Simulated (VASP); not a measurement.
# LaHg (P1) in VASP: a series of runs, part 2 of 2

VASP 6.6.1. Earlier steps stand in the parts before.

### 5 Overview

```tsv
cell	gap on the mesh (eV)	pressure (GPa)	largest force (eV/Å)
as given, atomic positions A	none	1.4	0.16
as given, atomic positions B	none	1.4	0.16
as given, atomic positions C	none	1.4	0.17
```

Alike in all rows: task single point; level r2SCAN; potentials or basis VASP PAW PBE potentials, release 64 (La, Hg); no spin polarisation; k mesh 5 × 5 × 5; cutoff (eV) 520; smearing fermi-dirac 0.15 eV.

Caveats: the PAW data sets were made with another functional, which shifts forces and pressure a little; spin-orbit coupling is left out, which moves the levels of the heavy elements.

Absolute energies hang on the potentials; compare differences alone.

Time and hardware: 3 timed runs behind this (r2SCAN single point; inputs of 2 atoms) needed 7.1 to 7.6 min of wall time each, on one MPI rank of Intel Xeon 8259CL. The hosts were shared, so the times are rough.
